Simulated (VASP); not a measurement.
# KMnF3 (Pm-3m) in VASP: further runs

Runs on KMnF3. Level: PBEsol+U. Tasks: single point.

Everything below comes from runs of VASP 6.6.1. Logs are shortened: lines on timing, memory, paths and dates and some standing lists are left out, and cuts for length are marked.

## (1) The cell of the first run

The structure is cubic, space group Pm-3m (No. 221). Conventional cell: a = 4.187 Å, b = 4.187 Å, c = 4.187 Å, α = 90.00°, β = 90.00°, γ = 90.00°. K (site symmetry m-3m) has 12 F at 2.96 Å and 8 Mn at 3.63 Å within 3.9 Å. Mn (site symmetry m-3m) has 6 F at 2.09 Å within 2.8 Å. Within 2.8 Å of F (site symmetry 4/mmm) lie 2 Mn at 2.09 Å.

## (2) Single point, PBEsol+U, collinear spin, ferromagnetic start

The input, INCAR:

```
SYSTEM = KMnF3
ALGO = Normal ; EDIFF = 1E-6
ENCUT = 520 ; GGA = PS
ISIF = 2 ; ISMEAR = 0
ISPIN = 2 ; LASPH = .True.
LCHARG = .False. ; LDAU = .True.
LDAUJ = 0 0 0 ; LDAUL = -1 2 -1
LDAUPRINT = 1 ; LDAUTYPE = 2
LDAUU = 0 4 0 ; LMAXMIX = 4
LORBIT = 11 ; LREAL = .False.
LWAVE = .False. ; MAGMOM = 0 5 0 0 0
NBANDS = 34 ; NELM = 150
PREC = Accurate ; SIGMA = 0.05
```

The input, KPOINTS:

```
k-points
0
Gamma
  5 5 5
  0 0 0
```

The input, POSCAR:

```
KMnF3
1.0
    4.1868998500      0.0000000000      0.0000000000
    0.0000000000      4.1868998500      0.0000000000
    0.0000000000      0.0000000000      4.1868998500
K Mn F
1 1 3
Direct
    0.5000000000      0.5000000000      0.5000000000
    0.0000000000      0.0000000000      0.0000000000
    0.5000000000      0.0000000000      0.0000000000
    0.0000000000      0.5000000000      0.0000000000
    0.0000000000      0.0000000000      0.5000000000
```

Potentials or basis: VASP PAW PBE potentials, release 64 (K_sv, Mn_pv, F).

Run with:

```console
$ cat potpaw_PBE.64/K_sv/POTCAR potpaw_PBE.64/Mn_pv/POTCAR potpaw_PBE.64/F/POTCAR > POTCAR
$ mpirun -np 1 vasp_std > vasp.out
```

OUTCAR:

```text
SYSTEM = KMnF3
   EDIFF = 1E-6
   ENCUT = 520
   GGA = PS
   ISIF = 2
   ISMEAR = 0
   ISPIN = 2
   LASPH = .True.
   LORBIT = 11
   LREAL = .False.
   NELM = 150
   PREC = Accurate

 ion  position               nearest neighbor table
   1  0.500  0.500  0.500-
   2  0.000  0.000  0.000-   3 2.09   4 2.09   5 2.09   5 2.09   4 2.09   3 2.09
   3  0.500  0.000  0.000-   2 2.09   2 2.09
   4  0.000  0.500  0.000-   2 2.09   2 2.09
   5  0.000  0.000  0.500-   2 2.09   2 2.09

  LATTYP: Found a simple cubic cell.
 ALAT       =     4.1868998500

  Lattice vectors:

 A1 = (   4.1868998500,   0.0000000000,   0.0000000000)
 A2 = (   0.0000000000,   4.1868998500,   0.0000000000)
 A3 = (   0.0000000000,   0.0000000000,   4.1868998500)

Analysis of symmetry for initial positions (statically):
=====================================================================
 Subroutine PRICEL returns:
 Original cell was already a primitive cell.

 Routine SETGRP: Setting up the symmetry group for a
 simple cubic supercell.

 Subroutine GETGRP returns: Found 48 space group operations
 (whereof 48 operations were pure point group operations)
 out of a pool of 48 trial point group operations.

The static configuration has the point symmetry O_h .

Analysis of symmetry for dynamics (positions and initial velocities):
=====================================================================
 Subroutine PRICEL returns:
 Original cell was already a primitive cell.

 Routine SETGRP: Setting up the symmetry group for a
 simple cubic supercell.

 Subroutine GETGRP returns: Found 48 space group operations
 (whereof 48 operations were pure point group operations)
 out of a pool of 48 trial point group operations.

The dynamic configuration has the point symmetry O_h .

Analysis of structural, dynamic, and magnetic symmetry:
=====================================================================
 Subroutine PRICEL returns:
 Original cell was already a primitive cell.

 Routine SETGRP: Setting up the symmetry group for a
 simple cubic supercell.

 Subroutine GETGRP returns: Found 48 space group operations
 (whereof 48 operations were pure point group operations)
 out of a pool of 48 trial point group operations.

The overall configuration has the point symmetry O_h .

 Subroutine INISYM returns: Found 48 space group operations
 (whereof 48 operations are pure point group operations),
 and found     1 'primitive' translations

----------------------------------------------------------------------------------------

                                     Primitive cell

  volume of cell :      73.3969

  direct lattice vectors                    reciprocal lattice vectors
     4.186899850  0.000000000  0.000000000     0.238840201  0.000000000  0.000000000
     0.000000000  4.186899850  0.000000000     0.000000000  0.238840201  0.000000000
     0.000000000  0.000000000  4.186899850     0.000000000  0.000000000  0.238840201

  length of vectors
     4.186899850  4.186899850  4.186899850     0.238840201  0.238840201  0.238840201

  position of ions in fractional coordinates (direct lattice)
     0.500000000  0.500000000  0.500000000
     0.000000000  0.000000000  0.000000000
     0.500000000  0.000000000  0.000000000
     0.000000000  0.500000000  0.000000000
     0.000000000  0.000000000  0.500000000

  ion indices of the primitive-cell ions
   primitive index   ion index
                 1           1
                 2           2
                 3           3
                 4           4
                 5           5

----------------------------------------------------------------------------------------

 KPOINTS: k-points
[... 74 lines left out ...]
  volume/ion in A,a.u.               =      14.68        99.06
  Fermi-wavevector in a.u.,A,eV,Ry     =   1.369846  2.588634 25.531034  1.876478
  Thomas-Fermi vector in A             =   2.495685
   LORBIT       =     11    0 simple, 1 ext, 2 COOP (PROOUT), +10 PAW based schemes
 LDA+U is selected, type is set to LDAUTYPE =  2
   angular momentum for each species LDAUL =    -1    2   -1
   U (eV)           for each species LDAUU =   0.0  4.0  0.0
   J (eV)           for each species LDAUJ =   0.0  0.0  0.0
   GGA     = PS    functional components
   LHFCALC =     F    Hartree Fock is set to
   AEXX    =    0.0000 exact exchange contribution
   IVDW    =     0    specifies the selected vdW correction
   LEPSILON=     F    determine dielectric tensor
   LRPA    =     F    only Hartree local field effects (RPA)
 spin polarized calculation
 Gauss-broadening in eV      SIGMA  =   0.05
  energy-cutoff  :      520.00
  volume of cell :       73.40
 maximum number of plane-waves:      1993
 NGX is ok and might be reduce to    32
   NGX = 15   NGY = 15   NGZ = 15

atom =   2  type =  2  l = 2

 onsite density matrix

spin component  1

  0.9463  0.0000 -0.0000 -0.0000 -0.0000
  0.0000  0.9463  0.0000  0.0000  0.0000
 -0.0000  0.0000  0.9869  0.0000  0.0000
 -0.0000  0.0000  0.0000  0.9463 -0.0000
 -0.0000  0.0000  0.0000 -0.0000  0.9869

spin component  2

  0.0168 -0.0000  0.0000  0.0000  0.0000
 -0.0000  0.0168 -0.0000 -0.0000 -0.0000
  0.0000 -0.0000  0.0650 -0.0000 -0.0000
  0.0000 -0.0000 -0.0000  0.0168  0.0000
  0.0000 -0.0000 -0.0000  0.0000  0.0650

 occupancies and eigenvectors

  o =  0.0168  v =  0.0000  0.0000  0.0000  0.0000  0.0000  0.0000 -1.0000  0.0000  0.0004 -0.0000      0.0000  0.0000  0.0000  0.0000  0.0000  0.0000  0.0000  0.0000  0.0000  0.0000
  o =  0.0168  v =  0.0000  0.0000  0.0000  0.0000  0.0000  0.0000  0.0004 -0.0000  1.0000 -0.0000      0.0000  0.0000  0.0000  0.0000  0.0000  0.0000  0.0000  0.0000  0.0000  0.0000
  o =  0.0168  v =  0.0000  0.0000  0.0000  0.0000  0.0000  1.0000  0.0000  0.0000  0.0000  0.0000      0.0000  0.0000  0.0000  0.0000  0.0000  0.0000  0.0000  0.0000  0.0000  0.0000
  o =  0.0650  v =  0.0000  0.0000  0.0000  0.0000  0.0000  0.0000  0.0000 -1.0000  0.0000 -0.0006      0.0000  0.0000  0.0000  0.0000  0.0000  0.0000  0.0000  0.0000  0.0000  0.0000
  o =  0.0650  v =  0.0000  0.0000  0.0000  0.0000  0.0000  0.0000 -0.0000 -0.0006 -0.0000  1.0000      0.0000  0.0000  0.0000  0.0000  0.0000  0.0000  0.0000  0.0000  0.0000  0.0000
  o =  0.9463  v =  1.0000  0.0000  0.0000  0.0000  0.0000  0.0000  0.0000  0.0000  0.0000  0.0000      0.0000  0.0000  0.0000  0.0000  0.0000  0.0000  0.0000  0.0000  0.0000  0.0000
  o =  0.9463  v =  0.0000  0.1401  0.0000 -0.9901  0.0000  0.0000  0.0000  0.0000  0.0000  0.0000      0.0000  0.0000  0.0000  0.0000  0.0000  0.0000  0.0000  0.0000  0.0000  0.0000
  o =  0.9463  v =  0.0000 -0.9901 -0.0000 -0.1401  0.0000  0.0000  0.0000  0.0000  0.0000  0.0000      0.0000  0.0000  0.0000  0.0000  0.0000  0.0000  0.0000  0.0000  0.0000  0.0000
  o =  0.9869  v =  0.0000  0.0000 -0.0069  0.0000  1.0000  0.0000  0.0000  0.0000  0.0000  0.0000      0.0000  0.0000  0.0000  0.0000  0.0000  0.0000  0.0000  0.0000  0.0000  0.0000
  o =  0.9869  v =  0.0000  0.0000 -1.0000 -0.0000 -0.0069  0.0000  0.0000  0.0000  0.0000  0.0000      0.0000  0.0000  0.0000  0.0000  0.0000  0.0000  0.0000  0.0000  0.0000  0.0000

 number of electron      42.9999947 magnetization       4.9999987

 Free energy of the ion-electron system (eV)
  ---------------------------------------------------
  ext. energy  EPLUGINS =         0.00000000
  ---------------------------------------------------
  free energy    TOTEN  =       -28.44266299 eV

  energy without entropy =      -28.44266299  energy(sigma->0) =      -28.44266299

 E-fermi :   1.8449     XC(G=0):  -9.6633

 val. band max:        1.5559599106   @ k =   0.4000   0.4000   0.0000
 cond. band min:       4.1787486843   @ k =   0.0000   0.0000   0.0000
 fundamental gap:      2.6227887737
 Fermi energy:         1.8449022146

 spin component 1

 k-point     1 :       0.0000    0.0000    0.0000
  band No.  band energies     occupation
      1     -47.1399      1.00000
      2     -47.1399      1.00000
      3     -47.1399      1.00000
      4     -27.4895      1.00000
      5     -21.4619      1.00000
      6     -21.0496      1.00000
[... 349 lines left out ...]
     32      12.2552      0.00000
     33      12.7438      0.00000
 Fermi energy:         1.8449022146

 spin component 2

 k-point     1 :       0.0000    0.0000    0.0000
  band No.  band energies     occupation
      1     -42.1649      1.00000
      2     -42.1649      1.00000
      3     -42.1649      1.00000
      4     -27.4894      1.00000
      5     -21.3384      1.00000
      6     -20.8868      1.00000
[... 349 lines left out ...]
     32      12.6236      0.00000
     33      12.9810      0.00000
 [bands above 33 left out]

------------------------ aborting loop because EDIFF is reached ----------------------------------------

  FORCE on cell =-STRESS in cart. coord.  units (eV):
  Direction    XX          YY          ZZ          XY          YZ          ZX
  --------------------------------------------------------------------------------------
  -------------------------------------------------------------------------------------
  Total        0.1979449      0.1979449      0.1979449      0.0000000      0.0000000      0.0000000
  in kB        4.3209289      4.3209289      4.3209289      0.0000000      0.0000000      0.0000000
  external PRESSURE =       4.3209289 kB  Pullay stress =       0.0000000 kB

 VOLUME and BASIS-vectors are now :
 -----------------------------------------------------------------------------
  energy-cutoff  :      520.00
  volume of cell :       73.40
      direct lattice vectors                 reciprocal lattice vectors
     4.186899850  0.000000000  0.000000000     0.238840201  0.000000000  0.000000000
     0.000000000  4.186899850  0.000000000     0.000000000  0.238840201  0.000000000
     0.000000000  0.000000000  4.186899850     0.000000000  0.000000000  0.238840201

 POSITION                                       TOTAL-FORCE (eV/Angst)
 -----------------------------------------------------------------------------------
      2.09345      2.09345      2.09345         0.000000      0.000000      0.000000
      0.00000      0.00000      0.00000         0.000000      0.000000      0.000000
      2.09345      0.00000      0.00000         0.000000      0.000000      0.000000
      0.00000      2.09345      0.00000         0.000000      0.000000      0.000000
      0.00000      0.00000      2.09345         0.000000      0.000000      0.000000
 -----------------------------------------------------------------------------------
    total drift:                                0.000000      0.000000     -0.000000

  FREE ENERGIE OF THE ION-ELECTRON SYSTEM (eV)
  ---------------------------------------------------
  free  energy   TOTEN  =       -28.4426629909 eV

  energy  without entropy=      -28.4426629909  energy(sigma->0) =      -28.44266299

 total charge

# of ion       s       p       d       tot
------------------------------------------
    1        1.951   5.569   0.019   7.539
    2        0.180   6.171   4.973  11.323
    3        1.730   4.358   0.000   6.088
    4        1.730   4.358   0.000   6.088
    5        1.730   4.358   0.000   6.088
--------------------------------------------------
tot          7.321  24.813   4.992  37.126

 magnetization (x)

# of ion       s       p       d       tot
------------------------------------------
    1       -0.000   0.000  -0.000   0.000
    2        0.025   0.026   4.623   4.673
    3        0.005   0.038   0.000   0.043
    4        0.005   0.038   0.000   0.043
    5        0.005   0.038   0.000   0.043
--------------------------------------------------
tot          0.040   0.139   4.623   4.802
```

Run time: 91 s. Hardware: 1 thread of Intel Xeon 8259CL, shared host; peak memory 0.22 GiB.

Results:

* Free energy: -28.4427 eV
* Pressure: 0.4 GPa
* Band gap on the k mesh: 2.62 eV (least direct gap 5.05 eV)
* Net moment: 5.00 μB per cell
* Site moments: K +0.00; Mn +4.67; F +0.04 μB
* Valence electrons inside the program's atomic spheres: K 7.54; Mn 11.32; F 6.09

Eigenvalues of the final occupation matrices:
```tsv
site	spin	trace	eigenvalues
site 2 d	1	4.81	0.95 0.95 0.95 0.99 0.99
site 2 d	2	0.18	0.02 0.02 0.02 0.07 0.07
```

Caveat: the PAW data sets were made with another functional, which shifts forces and pressure a little; an odd mesh through Γ misses points on the zone boundary, where band edges can lie; a cell with one magnetic atom can't hold antiferromagnetic order, which such compounds often take.

## (3) Single point, PBEsol+U, collinear spin, ferromagnetic start

The input, INCAR:

```
SYSTEM = KMnF3
PREC = Accurate
ENCUT = 520
EDIFF = 1E-6
ISMEAR = 0
SIGMA = 0.05
LREAL = .False.
LASPH = .True.
NELM = 150
ALGO = Normal
ISIF = 2
LWAVE = .False.
LCHARG = .True.
ISPIN = 2
MAGMOM = 0 4.63 0.06 0.06 0.06
LORBIT = 11
LMAXMIX = 4
LDAU = .True.
LDAUTYPE = 2
LDAUL = -1 2 -1
LDAUU = 0 4 0
LDAUJ = 0 0 0
LDAUPRINT = 1
GGA = PS
LELF = .True.
LVHAR = .True.
NBANDS = 34
```

The input, KPOINTS:

```
Automatic mesh
0
Gamma
  5 5 5
  0 0 0
```

POSCAR is that of step 2.

Potentials or basis: VASP PAW PBE potentials, release 64 (K_sv, Mn_pv, F).

Run with:

```console
$ cat potpaw_PBE.64/K_sv/POTCAR potpaw_PBE.64/Mn_pv/POTCAR potpaw_PBE.64/F/POTCAR > POTCAR
$ mpirun -np 1 vasp_std > vasp.out
```

Run time: 1.7 min. Hardware: 1 thread of Intel Xeon 8259CL, shared host; peak memory 0.22 GiB.

The run converged. Its results:

| Item | Value |
| --- | --- |
| Free energy | -28.4427 eV |
| Pressure | 0.4 GPa |
| Band gap on the k mesh | 2.62 eV (least direct gap 5.05 eV) |
| Net moment | 5.00 μB per cell |
| Site moments | K +0.00; Mn +4.67; F +0.04 μB |
| Valence electrons inside the program's atomic spheres | K 7.54; Mn 11.32; F 6.09 |

Levels at points of the mesh, in eV from the valence-band top:
Spin up:
```
           k point  band 22  band 23  band 24  band 25  band 26  band 27
(0.00, 0.00, 0.00)    -2.94    -2.48    -2.48     2.62     6.53     6.53
```
Spin down:
| k point | band 16 | band 17 | band 18 | band 19 | band 20 | band 21 | band 22 | band 23 |
| --- | --- | --- | --- | --- | --- | --- | --- | --- |
| (0.00, 0.00, 0.00) | -3.76 | -3.58 | -3.58 | -3.58 | 3.19 | 4.61 | 4.61 | 4.61 |

Eigenvalues of the final occupation matrices:
```tsv
site	spin	trace	eigenvalues
site 2 d	1	4.81	0.95 0.95 0.95 0.99 0.99
site 2 d	2	0.18	0.02 0.02 0.02 0.07 0.07
```

Caveat: the PAW data sets were made with another functional, which shifts forces and pressure a little; an odd mesh through Γ misses points on the zone boundary, where band edges can lie; a cell with one magnetic atom can't hold antiferromagnetic order, which such compounds often take.
